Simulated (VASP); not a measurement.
# Sb3Au (P1) in VASP: a series of runs, part 2 of 2

VASP 6.6.1. The steps go on from the part before.

## Step 4: Single point, r2SCAN

POSCAR

```
Sb3Au
1.0
   -2.9556054076      2.9556054076      2.9556054076
    2.9556054076     -2.9556054076      2.9556054076
    2.9556054076      2.9556054076     -2.9556054076
Sb Au
3 1
Direct
   -0.0014724564      0.4937883441      0.4938008627
    0.4922644600      0.0021865233      0.4942923018
    0.4917295442      0.4895690732      0.0006995183
    0.0108047238      0.0089362402      0.0069280222
```

INCAR.step1

```
SYSTEM = Sb3Au
PREC = Accurate ; ENCUT = 520
ISMEAR = -1 ; SIGMA = 0.02
LREAL = .False. ; LASPH = .True.
NELM = 100 ; NBANDS = 21
GGA = PE ; ALGO = Normal
EDIFF = 1E-4 ; LWAVE = .True.
LCHARG = .False.
```

INCAR.step2

```
SYSTEM = Sb3Au
PREC = Accurate ; ENCUT = 520
EDIFF = 1E-6 ; ISMEAR = -1
SIGMA = 0.02 ; LREAL = .False.
LASPH = .True. ; NELM = 100
ALGO = Normal ; ISIF = 2
LWAVE = .False. ; LCHARG = .True.
METAGGA = R2SCAN ; LMIXTAU = .True.
LELF = .True. ; LVHAR = .True.
NBANDS = 21 ; ISTART = 1
```

KPOINTS

```
regular mesh
0
Gamma
  4 4 4
  0 0 0
```

Potentials or basis: VASP PAW PBE potentials, release 64 (Sb, Au).

Started as:

```console
> cat potpaw_PBE.64/Sb/POTCAR potpaw_PBE.64/Au/POTCAR > POTCAR
> cp INCAR.step1 INCAR
> mpirun -np 1 vasp_std > vasp.out
> cp INCAR.step2 INCAR
> mpirun -np 1 vasp_std > vasp.out
```

OUTCAR:

```text
SYSTEM = Sb3Au
   PREC = Accurate
   ENCUT = 520
   EDIFF = 1E-6
   ISMEAR = -1
   LREAL = .False.
   LASPH = .True.
   NELM = 100
   ISIF = 2
   METAGGA = R2SCAN
   ISTART = 1

 ion  position               nearest neighbor table
   1  0.999  0.494  0.494-   4 2.91   3 2.94   2 2.95   2 2.96   3 2.97   4 3.00
   2  0.492  0.002  0.494-   4 2.88   3 2.94   1 2.95   1 2.96   3 2.97   4 3.03
   3  0.492  0.490  0.001-   4 2.86   2 2.94   1 2.94   1 2.97   2 2.97   4 3.05
   4  0.011  0.009  0.007-   3 2.86   2 2.88   1 2.91   1 3.00   2 3.03   3 3.05

  LATTYP: Found a body centered cubic cell.
 ALAT       =     5.9112108152

  Lattice vectors:

 A1 = (  -2.9556054076,   2.9556054076,   2.9556054076)
 A2 = (   2.9556054076,  -2.9556054076,   2.9556054076)
 A3 = (   2.9556054076,   2.9556054076,  -2.9556054076)

Analysis of symmetry for initial positions (statically):
=====================================================================
 Subroutine PRICEL returns:
 Original cell was already a primitive cell.

 Routine SETGRP: Setting up the symmetry group for a
 body centered cubic supercell.

 Subroutine GETGRP returns: Found  1 space group operations
 (whereof  1 operations were pure point group operations)
 out of a pool of 48 trial point group operations.

The static configuration has the point symmetry C_1 .

Analysis of symmetry for dynamics (positions and initial velocities):
=====================================================================
 Subroutine PRICEL returns:
 Original cell was already a primitive cell.

 Routine SETGRP: Setting up the symmetry group for a
 body centered cubic supercell.

 Subroutine GETGRP returns: Found  1 space group operations
 (whereof  1 operations were pure point group operations)
 out of a pool of 48 trial point group operations.

The dynamic configuration has the point symmetry C_1 .

 Subroutine INISYM returns: Found  1 space group operations
 (whereof  1 operations are pure point group operations),
 and found     1 'primitive' translations

----------------------------------------------------------------------------------------

                                     Primitive cell

  volume of cell :     103.2760

  direct lattice vectors                    reciprocal lattice vectors
    -2.955605408  2.955605408  2.955605408     0.000000000  0.169170079  0.169170079
     2.955605408 -2.955605408  2.955605408     0.169170079  0.000000000  0.169170079
     2.955605408  2.955605408 -2.955605408     0.169170079  0.169170079  0.000000000

  length of vectors
     5.119258733  5.119258733  5.119258733     0.239242620  0.239242620  0.239242620

  position of ions in fractional coordinates (direct lattice)
     0.998527544  0.493788344  0.493800863
     0.492264460  0.002186523  0.494292302
     0.491729544  0.489569073  0.000699518
     0.010804724  0.008936240  0.006928022

  ion indices of the primitive-cell ions
   primitive index   ion index
                 1           1
                 2           2
                 3           3
                 4           4

----------------------------------------------------------------------------------------

 KPOINTS: regular mesh

Automatic generation of k-mesh.
 Grid dimensions read from file:
 generate k-points for:    4    4    4

 Generating k-lattice:

  Cartesian coordinates                     Fractional coordinates (reciprocal lattice)
     0.000000000  0.042292520  0.042292520     0.250000000  0.000000000  0.000000000
     0.042292520  0.000000000  0.042292520     0.000000000  0.250000000  0.000000000
     0.042292520  0.042292520  0.000000000     0.000000000  0.000000000  0.250000000

  Length of vectors
     0.059810655  0.059810655  0.059810655

  Shift w.r.t. Gamma in fractional coordinates (k-lattice)
     0.000000000  0.000000000  0.000000000

 Subroutine IBZKPT returns following result:
 ===========================================

 Found     36 irreducible k-points:

 Following reciprocal coordinates:
            Coordinates               Weight
  0.000000  0.000000  0.000000      1.000000
  0.250000  0.000000  0.000000      2.000000
  0.000000  0.250000  0.000000      2.000000
  0.000000  0.000000  0.250000      2.000000
  0.250000  0.000000 -0.250000      2.000000
  0.250000 -0.250000  0.000000      2.000000
[... 16 lines left out ...]
  0.000000  0.500000 -0.250000      2.000000
 -0.250000  0.500000 -0.250000      2.000000
 [... further k-points ...]
   k-points           NKPTS =     36   k-points in BZ     NKDIM =     36   number of bands    NBANDS=     21
   number of dos      NEDOS =    301   number of ions     NIONS =      4
   total plane-waves  NPLWV =  64000
   dimension x,y,z NGX =    40 NGY =   40 NGZ =   40
   dimension x,y,z NGXF=    80 NGYF=   80 NGZF=   80
   ions per type =               3   1
   NGX,Y,Z   is equivalent  to a cutoff of  12.99, 12.99, 12.99 a.u.
   NGXF,Y,Z  is equivalent  to a cutoff of  25.98, 25.98, 25.98 a.u.
 SYSTEM =  Sb3Au
   PREC   = accura    normal or accurate (medium, high low for compatibility)
   ISTART =      1    job   : 0-new  1-cont  2-samecut
   ICHARG =      0    charge: 1-file 2-atom 10-const
   ISPIN  =      1    spin polarized calculation?
   LNONCOLLINEAR =      F non collinear calculations
   LSORBIT =      F    spin-orbit coupling
   LASPH  =      T    aspherical Exc in radial PAW
   ENCUT  =  520.0 eV  38.22 Ry    6.18 a.u.   9.52  9.52  9.52*2*pi/ulx,y,z
   NELM   =    100;   NELMIN=  2; NELMDL=  0     # of ELM steps
   EDIFF  = 0.1E-05   stopping-criterion for ELM
   LREAL  =      F    real-space projection
   EDIFFG = 0.1E-04   stopping-criterion for IOM
   NSW    =      0    number of steps for IOM
   IBRION =     -1    ionic relax: 0-MD 1-quasi-New 2-CG
   NFREE  =      0    steps in history (QN), initial steepest desc. (CG)
   ISIF   =      2    stress and relaxation
   ISYM   =      2    0-nonsym 1-usesym 2-fastsym
   POTIM  = 0.5000    time-step for ionic-motion
   TEBEG  =    0.0;   TEEND  =   0.0 temperature during run
   PSTRESS=    0.0 pullay stress
   NELECT =      26.0000    total number of electrons
   NUPDOWN=      -1.0000    fix difference up-down
   EMIN   =  10.00;   EMAX   =-10.00  energy-range for DOS
   EFERMI =   0.00;   METHOD = LEGACY
   ISMEAR =    -1;   SIGMA  =   0.02  broadening in eV -4-tet -1-fermi 0-gaus
   EFERMI_NEDOS =   21; number of points for ismear=-14 and -15
   IALGO  =     38    algorithm
   IMIX   =      4    mixing-type and parameters
     AMIX     =   0.40;   BMIX     =  1.00
     AMIX_MAG =   1.60;   BMIX_MAG =  1.00
  volume/ion in A,a.u.               =      25.82       174.24
  Fermi-wavevector in a.u.,A,eV,Ry     =   1.033712  1.953432 14.538644  1.068560
  Thomas-Fermi vector in A             =   2.167972
   LORBIT       =      0    0 simple, 1 ext, 2 COOP (PROOUT), +10 PAW based schemes
   METAGGA = R2SCAN    functional components
   LHFCALC =     F    Hartree Fock is set to
   AEXX    =    0.0000 exact exchange contribution
   IVDW    =     0    specifies the selected vdW correction
   LEPSILON=     F    determine dielectric tensor
   LRPA    =     F    only Hartree local field effects (RPA)
 non-spin polarized calculation
  energy-cutoff  :      520.00
  volume of cell :      103.28
 maximum number of plane-waves:      2808
 NGX is ok and might be reduce to    40
   NGX = 19   NGY = 19   NGZ = 19

 number of electron      26.0000000 magnetization

 Free energy of the ion-electron system (eV)
  ---------------------------------------------------
  ext. energy  EPLUGINS =         0.00000000
  ---------------------------------------------------
  free energy    TOTEN  =      -127.07773882 eV

  energy without entropy =     -127.06909058  energy(sigma->0) =     -127.07341470

 E-fermi :   7.6980     XC(G=0): -10.8503

 val. band max:        7.6915841857   @ k =  -0.0000   0.2500   0.5000
 cond. band min:       7.7047401251   @ k =   0.5000   0.0000   0.5000
 fundamental gap:      0.0131559394
 Fermi energy:         7.6980003409

 k-point     1 :       0.0000    0.0000    0.0000
  band No.  band energies     occupation
      1      -5.3424      2.00000
      2      -0.0359      2.00000
      3      -0.0203      2.00000
      4       3.1628      2.00000
      5       3.1739      2.00000
      6       3.2154      2.00000
[... 565 lines left out ...]
     20      14.5922      0.00000
     21      14.7751      0.00000

 [... further k-points ...]

------------------------ aborting loop because EDIFF is reached ----------------------------------------

  FORCE on cell =-STRESS in cart. coord.  units (eV):
  Direction    XX          YY          ZZ          XY          YZ          ZX
  --------------------------------------------------------------------------------------
  -------------------------------------------------------------------------------------
  Total       -0.0974124      0.0777286      0.1838643     -0.0510941     -0.1205327     -0.0195533
  in kB       -1.5112128      1.2058466      2.8523880     -0.7926508     -1.8698910     -0.3033411
  external PRESSURE =       0.8490073 kB  Pullay stress =       0.0000000 kB

 VOLUME and BASIS-vectors are now :
 -----------------------------------------------------------------------------
  energy-cutoff  :      520.00
  volume of cell :      103.28
      direct lattice vectors                 reciprocal lattice vectors
    -2.955605408  2.955605408  2.955605408     0.000000000  0.169170079  0.169170079
     2.955605408 -2.955605408  2.955605408     0.169170079  0.000000000  0.169170079
     2.955605408  2.955605408 -2.955605408     0.169170079  0.169170079  0.000000000

 POSITION                                       TOTAL-FORCE (eV/Angst)
 -----------------------------------------------------------------------------------
     -0.03233      2.95129      2.95122         0.061847     -0.030953     -0.005475
      0.01246      2.90941      0.00047         0.056095      0.092345      0.043560
     -0.00432      0.00845      2.89826        -0.050774      0.052044      0.124515
      0.01495      0.02600      0.03787        -0.067169     -0.113436     -0.162601
 -----------------------------------------------------------------------------------
    total drift:                                0.000080      0.000107      0.000145

  FREE ENERGIE OF THE ION-ELECTRON SYSTEM (eV)
  ---------------------------------------------------
  free  energy   TOTEN  =      -127.0777388213 eV

  energy  without entropy=     -127.0690905799  energy(sigma->0) =     -127.07341470
```

It took 4.8 min on 1 thread of Intel Xeon Platinum 8259CL at 2.50GHz (Skylake/Cascade Lake), shared host; peak memory 0.29 GiB.

What came out:

* Free energy: -127.0777 eV
* Pressure: 0.1 GPa
* Largest force: 0.209 eV/Å
* Band gap on the k mesh: zero (bands 13 and 14 overlap by 3.06 eV)

Forces on the atoms (eV/Å):
```
Sb   0.062 -0.031 -0.005
Sb   0.056  0.092  0.044
Sb  -0.051  0.052  0.125
Au  -0.067 -0.113 -0.163
```

Stress tensor (GPa, compression positive):
```
-0.15 -0.08 -0.03
-0.08  0.12 -0.19
-0.03 -0.19  0.29
```

Caveat: the k points lie up to 0.38 Å⁻¹ apart, too coarse for converged energies and pressures of a metal; the atoms stand as in a frame of molecular dynamics; the PAW data sets were made with another functional, which shifts forces and pressure a little; spin-orbit coupling is left out, which moves the levels of the heavy elements.

## Step 5: Summary

| cell | gap on the mesh (eV) | pressure (GPa) | largest force (eV/Å) |
| --- | --- | --- | --- |
| as given, atomic positions A | none | -0.2 | 0.07 |
| as given, atomic positions B | none | 0.0 | 0.14 |
| as given, atomic positions C | none | 0.1 | 0.21 |

Alike in all rows: task single point; level r2SCAN; potentials or basis VASP PAW PBE potentials, release 64 (Sb, Au); no spin polarisation; k mesh 4 × 4 × 4; cutoff (eV) 520; smearing fermi-dirac 0.02 eV.

Caveats: all runs use coarse meshes; the atoms stand as in a frame of molecular dynamics; the PAW data sets were made with another functional, which shifts forces and pressure a little; spin-orbit coupling is left out, which moves the levels of the heavy elements.

Absolute energies hang on the potentials; compare differences alone.
